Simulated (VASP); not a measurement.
# SiGe (P6_3mc) in VASP: notebook, part 6 of 6

VASP 6.6.1.

## Step 75: Equation of state, PBE, 20.65 Å³/atom

File INCAR:

```
  ADDGRID = F
  ALGO = Normal
  EDIFF = 1E-6
  ENCUT = 520
  GGA = PE
  ISIF = 2
  ISMEAR = 1
  LASPH = T
  LCHARG = F
  LREAL = F
  LWAVE = F
  NELM = 100
  PREC = Accurate
  SIGMA = 0.15
```

File KPOINTS:

```
k-points
0
Gamma
  10 10 6
```

File POSCAR:

```
SiGe
1.0
    3.8650097000      0.0000000000      0.0000000000
   -1.9325048500      3.3471965860      0.0000000000
    0.0000000000      0.0000000000      6.3856191205
Ge Si
2 2
Direct
    0.3333333333      0.6666666667      0.0003920000
    0.6666666667      0.3333333333      0.5003920000
    0.3333333333      0.6666666667      0.3746070000
    0.6666666667      0.3333333333      0.8746070000
```

Potentials or basis: VASP PAW PBE potentials, release 64 (Ge_d, Si).

Launch:

```
$ cat potpaw_PBE.64/Ge_d/POTCAR potpaw_PBE.64/Si/POTCAR > POTCAR
$ mpirun -np 1 vasp_std > vasp.out
```

Wall time 48 s (1 thread of AMD EPYC 9R45 (Zen 5), shared host); peak memory 0.22 GiB.

These settings aren't checked as converged: the numbers below hold their error.

Results:

```yaml
Free_energy: -19.6585 eV
Pressure: 4.9 GPa
Largest_force: 0.029 eV/Å
Band_gap_on_the_k_mesh: 0.40 eV, indirect (least direct gap 0.56 eV)
```

## Step 76: Equation of state, PBE, 21.93 Å³/atom

INCAR is that of step 75.

KPOINTS is that of step 75.

File POSCAR:

```
SiGe
1.0
    3.9431117465      0.0000000000      0.0000000000
   -1.9715558733      3.4148349424      0.0000000000
    0.0000000000      0.0000000000      6.5146562926
Ge Si
2 2
Direct
    0.3333333333      0.6666666667      0.0003920000
    0.6666666667      0.3333333333      0.5003920000
    0.3333333333      0.6666666667      0.3746070000
    0.6666666667      0.3333333333      0.8746070000
```

Launch:

```
$ cat potpaw_PBE.64/Ge_d/POTCAR potpaw_PBE.64/Si/POTCAR > POTCAR
$ mpirun -np 1 vasp_std > vasp.out
```

Run time: 51 s. Hardware: 1 thread of AMD EPYC 9R45 (Zen 5), shared host; peak memory 0.22 GiB.

These settings aren't checked as converged: the numbers below hold their error.

What came out:

```
Free energy            : -19.7318 eV
Pressure               : -0.1 GPa
Largest force          : 0.003 eV/Å
Band gap on the k mesh : 0.39 eV, direct
```

## Step 77: Equation of state, PBE, 20.65 Å³/atom

Changes to INCAR since step 76:

```diff
@@ -3,3 +3,3 @@
   EDIFF = 1E-6
-  ENCUT = 520
+  ENCUT = 280
   GGA = PE
```

File KPOINTS:

```
k-points
0
Gamma
  14 14 8
```

File POSCAR:

```
SiGe
1.0
    3.8650097000      0.0000000000      0.0000000000
   -1.9325048500      3.3471965860      0.0000000000
    0.0000000000      0.0000000000      6.3856191205
Ge Si
2 2
Direct
    0.3333333333      0.6666666667      0.0003920000
    0.6666666667      0.3333333333      0.5003920000
    0.3333333333      0.6666666667      0.3746070000
    0.6666666667      0.3333333333      0.8746070000
```

Launch:

```
$ cat potpaw_PBE.64/Ge_d/POTCAR potpaw_PBE.64/Si/POTCAR > POTCAR
$ mpirun -np 1 vasp_std > vasp.out
```

It took 48 s on 1 thread of AMD EPYC 9R45 (Zen 5), shared host; peak memory 0.17 GiB.

The run converged, but a check on its numbers failed (symmetry, net force, bounds or a known fault of this set-up), so they aren't taken as properties of the crystal.

Caveat: the cutoff lies under the usual one of these potentials, so the numbers hold a large basis-set error.

## Step 78: Equation of state, PBE, 21.93 Å³/atom

INCAR is that of step 77.

KPOINTS is that of step 77.

File POSCAR:

```
SiGe
1.0
    3.9431117465      0.0000000000      0.0000000000
   -1.9715558733      3.4148349424      0.0000000000
    0.0000000000      0.0000000000      6.5146562926
Ge Si
2 2
Direct
    0.3333333333      0.6666666667      0.0003920000
    0.6666666667      0.3333333333      0.5003920000
    0.3333333333      0.6666666667      0.3746070000
    0.6666666667      0.3333333333      0.8746070000
```

Potentials or basis: VASP PAW PBE potentials, release 64 (Ge_d, Si).

Launch:

```
$ cat potpaw_PBE.64/Ge_d/POTCAR potpaw_PBE.64/Si/POTCAR > POTCAR
$ mpirun -np 1 vasp_std > vasp.out
```

It took 45 s on 1 thread of AMD EPYC 9R45 (Zen 5), shared host; peak memory 0.18 GiB.

The run converged, but a check on its numbers failed (symmetry, net force, bounds or a known fault of this set-up), so they aren't taken as properties of the crystal.

Caveat: the cutoff lies under the usual one of these potentials, so the numbers hold a large basis-set error.

## Step 79: Equation of state, PBE, 20.65 Å³/atom

Changes to INCAR since step 78:

```diff
@@ -3,3 +3,3 @@
   EDIFF = 1E-6
-  ENCUT = 280
+  ENCUT = 400
   GGA = PE
```

File KPOINTS:

```
k-points
0
Gamma
  12 12 7
```

File POSCAR:

```
SiGe
1.0
    3.8650097000      0.0000000000      0.0000000000
   -1.9325048500      3.3471965860      0.0000000000
    0.0000000000      0.0000000000      6.3856191205
Ge Si
2 2
Direct
    0.3333333333      0.6666666667      0.0003920000
    0.6666666667      0.3333333333      0.5003920000
    0.3333333333      0.6666666667      0.3746070000
    0.6666666667      0.3333333333      0.8746070000
```

Launch:

```
$ cat potpaw_PBE.64/Ge_d/POTCAR potpaw_PBE.64/Si/POTCAR > POTCAR
$ mpirun -np 1 vasp_std > vasp.out
```

Run time: 47 s. Hardware: 1 thread of AMD EPYC 9R45 (Zen 5), shared host; peak memory 0.19 GiB.

The run converged, but some of its settings lie outside the range that counts as converged, so its numbers aren't taken as properties of the crystal.

Results:

```
Free energy            : -19.6600 eV
Pressure               : 4.8 GPa
Largest force          : 0.029 eV/Å
Band gap on the k mesh : 0.40 eV, indirect (least direct gap 0.56 eV)
```

Caveat: an odd mesh through Γ misses points on the zone boundary, where band edges often lie.

## Step 80: Equation of state, PBE, 21.93 Å³/atom

INCAR is that of step 79.

KPOINTS is that of step 79.

File POSCAR:

```
SiGe
1.0
    3.9431117465      0.0000000000      0.0000000000
   -1.9715558733      3.4148349424      0.0000000000
    0.0000000000      0.0000000000      6.5146562926
Ge Si
2 2
Direct
    0.3333333333      0.6666666667      0.0003920000
    0.6666666667      0.3333333333      0.5003920000
    0.3333333333      0.6666666667      0.3746070000
    0.6666666667      0.3333333333      0.8746070000
```

Launch:

```
$ cat potpaw_PBE.64/Ge_d/POTCAR potpaw_PBE.64/Si/POTCAR > POTCAR
$ mpirun -np 1 vasp_std > vasp.out
```

Wall time 47 s (1 thread of AMD EPYC 9R45 (Zen 5), shared host); peak memory 0.2 GiB.

The run converged, but some of its settings lie outside the range that counts as converged, so its numbers aren't taken as properties of the crystal.

What came out:

```
Free energy            : -19.7331 eV
Pressure               : -0.3 GPa
Largest force          : 0.004 eV/Å
Band gap on the k mesh : 0.39 eV, direct
```

Caveat: an odd mesh through Γ misses points on the zone boundary, where band edges often lie.

## Step 81: Equation of state, PBE, 20.65 Å³/atom

Changes to INCAR since step 80:

```diff
@@ -3,3 +3,3 @@
   EDIFF = 1E-6
-  ENCUT = 400
+  ENCUT = 650
   GGA = PE
```

File KPOINTS:

```
k-points
0
Gamma
  10 10 6
```

File POSCAR:

```
SiGe
1.0
    3.8650097000      0.0000000000      0.0000000000
   -1.9325048500      3.3471965860      0.0000000000
    0.0000000000      0.0000000000      6.3856191205
Ge Si
2 2
Direct
    0.3333333333      0.6666666667      0.0003920000
    0.6666666667      0.3333333333      0.5003920000
    0.3333333333      0.6666666667      0.3746070000
    0.6666666667      0.3333333333      0.8746070000
```

Potentials or basis: VASP PAW PBE potentials, release 64 (Ge_d, Si).

Launch:

```
$ cat potpaw_PBE.64/Ge_d/POTCAR potpaw_PBE.64/Si/POTCAR > POTCAR
$ mpirun -np 1 vasp_std > vasp.out
```

Wall time 60 s (1 thread of AMD EPYC 9R45 (Zen 5), shared host); peak memory 0.27 GiB.

These settings aren't checked as converged: the numbers below hold their error.

Results:

```yaml
Free_energy: -19.6586 eV
Pressure: 5.0 GPa
Largest_force: 0.029 eV/Å
Band_gap_on_the_k_mesh: 0.40 eV, indirect (least direct gap 0.56 eV)
```

## Step 82: Equation of state, PBE, 21.93 Å³/atom

INCAR is that of step 81.

KPOINTS is that of step 81.

File POSCAR:

```
SiGe
1.0
    3.9431117465      0.0000000000      0.0000000000
   -1.9715558733      3.4148349424      0.0000000000
    0.0000000000      0.0000000000      6.5146562926
Ge Si
2 2
Direct
    0.3333333333      0.6666666667      0.0003920000
    0.6666666667      0.3333333333      0.5003920000
    0.3333333333      0.6666666667      0.3746070000
    0.6666666667      0.3333333333      0.8746070000
```

Launch:

```
$ cat potpaw_PBE.64/Ge_d/POTCAR potpaw_PBE.64/Si/POTCAR > POTCAR
$ mpirun -np 1 vasp_std > vasp.out
```

Wall time 74 s (1 thread of AMD EPYC 9R45 (Zen 5), shared host); peak memory 0.28 GiB.

The run converged, but some of its settings lie outside the range that counts as converged, so its numbers aren't taken as properties of the crystal.

What came out:

- Free energy: -19.7319 eV
- Pressure: -0.1 GPa
- Band gap on the k mesh: 0.39 eV, direct

## Step 83: Equation of state, PBE, 20.65 Å³/atom

Changes to INCAR since step 82:

```diff
@@ -3,3 +3,3 @@
   EDIFF = 1E-6
-  ENCUT = 650
+  ENCUT = 460
   GGA = PE
```

File KPOINTS:

```
k-points
0
Gamma
  12 12 7
```

File POSCAR:

```
SiGe
1.0
    3.8650097000      0.0000000000      0.0000000000
   -1.9325048500      3.3471965860      0.0000000000
    0.0000000000      0.0000000000      6.3856191205
Ge Si
2 2
Direct
    0.3333333333      0.6666666667      0.0003920000
    0.6666666667      0.3333333333      0.5003920000
    0.3333333333      0.6666666667      0.3746070000
    0.6666666667      0.3333333333      0.8746070000
```

Launch:

```
$ cat potpaw_PBE.64/Ge_d/POTCAR potpaw_PBE.64/Si/POTCAR > POTCAR
$ mpirun -np 1 vasp_std > vasp.out
```

It took 53 s on 1 thread of AMD EPYC 9R45 (Zen 5), shared host; peak memory 0.22 GiB.

The run converged, but some of its settings lie outside the range that counts as converged, so its numbers aren't taken as properties of the crystal.

Results:

| Property | Result |
| --- | --- |
| Free energy | -19.6595 eV |
| Pressure | 4.8 GPa |
| Largest force | 0.029 eV/Å |
| Band gap on the k mesh | 0.40 eV, indirect (least direct gap 0.56 eV) |

Caveat: an odd mesh through Γ misses points on the zone boundary, where band edges often lie.

## Step 84: Equation of state, PBE, 21.93 Å³/atom

INCAR is that of step 83.

KPOINTS is that of step 83.

File POSCAR:

```
SiGe
1.0
    3.9431117465      0.0000000000      0.0000000000
   -1.9715558733      3.4148349424      0.0000000000
    0.0000000000      0.0000000000      6.5146562926
Ge Si
2 2
Direct
    0.3333333333      0.6666666667      0.0003920000
    0.6666666667      0.3333333333      0.5003920000
    0.3333333333      0.6666666667      0.3746070000
    0.6666666667      0.3333333333      0.8746070000
```

Potentials or basis: VASP PAW PBE potentials, release 64 (Ge_d, Si).

Launch:

```
$ cat potpaw_PBE.64/Ge_d/POTCAR potpaw_PBE.64/Si/POTCAR > POTCAR
$ mpirun -np 1 vasp_std > vasp.out
```

Run time: 54 s. Hardware: 1 thread of AMD EPYC 9R45 (Zen 5), shared host; peak memory 0.22 GiB.

These settings aren't checked as converged: the numbers below hold their error.

What came out:

```yaml
Free_energy: -19.7327 eV
Pressure: -0.2 GPa
Largest_force: 0.003 eV/Å
Band_gap_on_the_k_mesh: 0.39 eV, direct
```

Caveat: an odd mesh through Γ misses points on the zone boundary, where band edges often lie.

## Step 85: Equation of state, PBE, 20.65 Å³/atom

Changes to INCAR since step 84:

```diff
@@ -3,3 +3,3 @@
   EDIFF = 1E-6
-  ENCUT = 460
+  ENCUT = 520
   GGA = PE
```

KPOINTS is that of step 84.

File POSCAR:

```
SiGe
1.0
    3.8650097000      0.0000000000      0.0000000000
   -1.9325048500      3.3471965860      0.0000000000
    0.0000000000      0.0000000000      6.3856191205
Ge Si
2 2
Direct
    0.3333333333      0.6666666667      0.0003920000
    0.6666666667      0.3333333333      0.5003920000
    0.3333333333      0.6666666667      0.3746070000
    0.6666666667      0.3333333333      0.8746070000
```

Launch:

```
$ cat potpaw_PBE.64/Ge_d/POTCAR potpaw_PBE.64/Si/POTCAR > POTCAR
$ mpirun -np 1 vasp_std > vasp.out
```

It took 61 s on 1 thread of AMD EPYC 9R45 (Zen 5), shared host; peak memory 0.24 GiB.

The run converged, but some of its settings lie outside the range that counts as converged, so its numbers aren't taken as properties of the crystal.

Results:

| Item | Value |
| --- | --- |
| Free energy | -19.6598 eV |
| Pressure | 4.9 GPa |
| Largest force | 0.029 eV/Å |
| Band gap on the k mesh | 0.40 eV, indirect (least direct gap 0.56 eV) |

Caveat: an odd mesh through Γ misses points on the zone boundary, where band edges often lie.

## Step 86: Equation of state, PBE, 21.93 Å³/atom

INCAR is that of step 85.

KPOINTS is that of step 85.

File POSCAR:

```
SiGe
1.0
    3.9431117465      0.0000000000      0.0000000000
   -1.9715558733      3.4148349424      0.0000000000
    0.0000000000      0.0000000000      6.5146562926
Ge Si
2 2
Direct
    0.3333333333      0.6666666667      0.0003920000
    0.6666666667      0.3333333333      0.5003920000
    0.3333333333      0.6666666667      0.3746070000
    0.6666666667      0.3333333333      0.8746070000
```

Launch:

```
$ cat potpaw_PBE.64/Ge_d/POTCAR potpaw_PBE.64/Si/POTCAR > POTCAR
$ mpirun -np 1 vasp_std > vasp.out
```

Wall time 60 s (1 thread of AMD EPYC 9R45 (Zen 5), shared host); peak memory 0.25 GiB.

The run converged, but some of its settings lie outside the range that counts as converged, so its numbers aren't taken as properties of the crystal.

What came out:

* Free energy: -19.7332 eV
* Pressure: -0.1 GPa
* Largest force: 0.004 eV/Å
* Band gap on the k mesh: 0.39 eV, direct

Caveat: an odd mesh through Γ misses points on the zone boundary, where band edges often lie.

## Step 87: Equation of state, PBE, 20.65 Å³/atom

Changes to INCAR since step 86:

```diff
@@ -13,2 +13,2 @@
   PREC = Accurate
-  SIGMA = 0.15
+  SIGMA = 0.1
```

KPOINTS is that of step 86.

File POSCAR:

```
SiGe
1.0
    3.8650097000      0.0000000000      0.0000000000
   -1.9325048500      3.3471965860      0.0000000000
    0.0000000000      0.0000000000      6.3856191205
Ge Si
2 2
Direct
    0.3333333333      0.6666666667      0.0003920000
    0.6666666667      0.3333333333      0.5003920000
    0.3333333333      0.6666666667      0.3746070000
    0.6666666667      0.3333333333      0.8746070000
```

Potentials or basis: VASP PAW PBE potentials, release 64 (Ge_d, Si).

Launch:

```
$ cat potpaw_PBE.64/Ge_d/POTCAR potpaw_PBE.64/Si/POTCAR > POTCAR
$ mpirun -np 1 vasp_std > vasp.out
```

Run time: 59 s. Hardware: 1 thread of AMD EPYC 9R45 (Zen 5), shared host; peak memory 0.24 GiB.

The run converged, but some of its settings lie outside the range that counts as converged, so its numbers aren't taken as properties of the crystal.

What came out:

* Free energy: -19.6598 eV
* Pressure: 4.9 GPa
* Largest force: 0.029 eV/Å
* Band gap on the k mesh: 0.40 eV, indirect (least direct gap 0.56 eV)

Caveat: an odd mesh through Γ misses points on the zone boundary, where band edges often lie.

## Step 88: Equation of state, PBE, 21.93 Å³/atom

INCAR is that of step 87.

KPOINTS is that of step 87.

File POSCAR:

```
SiGe
1.0
    3.9431117465      0.0000000000      0.0000000000
   -1.9715558733      3.4148349424      0.0000000000
    0.0000000000      0.0000000000      6.5146562926
Ge Si
2 2
Direct
    0.3333333333      0.6666666667      0.0003920000
    0.6666666667      0.3333333333      0.5003920000
    0.3333333333      0.6666666667      0.3746070000
    0.6666666667      0.3333333333      0.8746070000
```

Launch:

```
$ cat potpaw_PBE.64/Ge_d/POTCAR potpaw_PBE.64/Si/POTCAR > POTCAR
$ mpirun -np 1 vasp_std > vasp.out
```

Run time: 59 s. Hardware: 1 thread of AMD EPYC 9R45 (Zen 5), shared host; peak memory 0.25 GiB.

The run converged, but some of its settings lie outside the range that counts as converged, so its numbers aren't taken as properties of the crystal.

What came out:

```
Free energy            : -19.7332 eV
Pressure               : -0.1 GPa
Largest force          : 0.004 eV/Å
Band gap on the k mesh : 0.39 eV, direct
```

Caveat: an odd mesh through Γ misses points on the zone boundary, where band edges often lie.

## Step 89: Equation of state, PBE, 20.65 Å³/atom

Changes to INCAR since step 88:

```diff
@@ -3,3 +3,3 @@
   EDIFF = 1E-6
-  ENCUT = 520
+  ENCUT = 400
   GGA = PE
@@ -13,2 +13,2 @@
   PREC = Accurate
-  SIGMA = 0.1
+  SIGMA = 0.15
```

File KPOINTS:

```
k-points
0
Gamma
  14 14 8
```

File POSCAR:

```
SiGe
1.0
    3.8650097000      0.0000000000      0.0000000000
   -1.9325048500      3.3471965860      0.0000000000
    0.0000000000      0.0000000000      6.3856191205
Ge Si
2 2
Direct
    0.3333333333      0.6666666667      0.0003920000
    0.6666666667      0.3333333333      0.5003920000
    0.3333333333      0.6666666667      0.3746070000
    0.6666666667      0.3333333333      0.8746070000
```

Launch:

```
$ cat potpaw_PBE.64/Ge_d/POTCAR potpaw_PBE.64/Si/POTCAR > POTCAR
$ mpirun -np 1 vasp_std > vasp.out
```

It took 73 s on 1 thread of AMD EPYC 9R45 (Zen 5), shared host; peak memory 0.23 GiB.

The run converged, but some of its settings lie outside the range that counts as converged, so its numbers aren't taken as properties of the crystal.

Results:

| Quantity | Value |
| --- | --- |
| Free energy | -19.6602 eV |
| Pressure | 4.8 GPa |
| Largest force | 0.029 eV/Å |
| Band gap on the k mesh | 0.40 eV, indirect (least direct gap 0.56 eV) |

## Step 90: Equation of state, PBE, 21.93 Å³/atom

INCAR is that of step 89.

KPOINTS is that of step 89.

File POSCAR:

```
SiGe
1.0
    3.9431117465      0.0000000000      0.0000000000
   -1.9715558733      3.4148349424      0.0000000000
    0.0000000000      0.0000000000      6.5146562926
Ge Si
2 2
Direct
    0.3333333333      0.6666666667      0.0003920000
    0.6666666667      0.3333333333      0.5003920000
    0.3333333333      0.6666666667      0.3746070000
    0.6666666667      0.3333333333      0.8746070000
```

Potentials or basis: VASP PAW PBE potentials, release 64 (Ge_d, Si).

Launch:

```
$ cat potpaw_PBE.64/Ge_d/POTCAR potpaw_PBE.64/Si/POTCAR > POTCAR
$ mpirun -np 1 vasp_std > vasp.out
```

Run time: 75 s. Hardware: 1 thread of AMD EPYC 9R45 (Zen 5), shared host; peak memory 0.24 GiB.

These settings aren't checked as converged: the numbers below hold their error.

What came out:

```
Free energy            : -19.7333 eV
Pressure               : -0.3 GPa
Largest force          : 0.004 eV/Å
Band gap on the k mesh : 0.39 eV, direct
```

## Step 91: Equation of state, PBE, 20.65 Å³/atom

Changes to INCAR since step 90:

```diff
@@ -3,3 +3,3 @@
   EDIFF = 1E-6
-  ENCUT = 400
+  ENCUT = 460
   GGA = PE
```

KPOINTS is that of step 90.

File POSCAR:

```
SiGe
1.0
    3.8650097000      0.0000000000      0.0000000000
   -1.9325048500      3.3471965860      0.0000000000
    0.0000000000      0.0000000000      6.3856191205
Ge Si
2 2
Direct
    0.3333333333      0.6666666667      0.0003920000
    0.6666666667      0.3333333333      0.5003920000
    0.3333333333      0.6666666667      0.3746070000
    0.6666666667      0.3333333333      0.8746070000
```

Launch:

```
$ cat potpaw_PBE.64/Ge_d/POTCAR potpaw_PBE.64/Si/POTCAR > POTCAR
$ mpirun -np 1 vasp_std > vasp.out
```

It took 81 s on 1 thread of AMD EPYC 9R45 (Zen 5), shared host; peak memory 0.26 GiB.

These settings aren't checked as converged: the numbers below hold their error.

Results:

| Quantity | Value |
| --- | --- |
| Free energy | -19.6597 eV |
| Pressure | 4.8 GPa |
| Largest force | 0.029 eV/Å |
| Band gap on the k mesh | 0.40 eV, indirect (least direct gap 0.56 eV) |

## Step 92: Equation of state, PBE, 21.93 Å³/atom

INCAR is that of step 91.

KPOINTS is that of step 91.

File POSCAR:

```
SiGe
1.0
    3.9431117465      0.0000000000      0.0000000000
   -1.9715558733      3.4148349424      0.0000000000
    0.0000000000      0.0000000000      6.5146562926
Ge Si
2 2
Direct
    0.3333333333      0.6666666667      0.0003920000
    0.6666666667      0.3333333333      0.5003920000
    0.3333333333      0.6666666667      0.3746070000
    0.6666666667      0.3333333333      0.8746070000
```

Launch:

```
$ cat potpaw_PBE.64/Ge_d/POTCAR potpaw_PBE.64/Si/POTCAR > POTCAR
$ mpirun -np 1 vasp_std > vasp.out
```

It took 81 s on 1 thread of AMD EPYC 9R45 (Zen 5), shared host; peak memory 0.27 GiB.

The run converged, but some of its settings lie outside the range that counts as converged, so its numbers aren't taken as properties of the crystal.

Results:

| Item | Value |
| --- | --- |
| Free energy | -19.7329 eV |
| Pressure | -0.2 GPa |
| Largest force | 0.003 eV/Å |
| Band gap on the k mesh | 0.39 eV, direct |
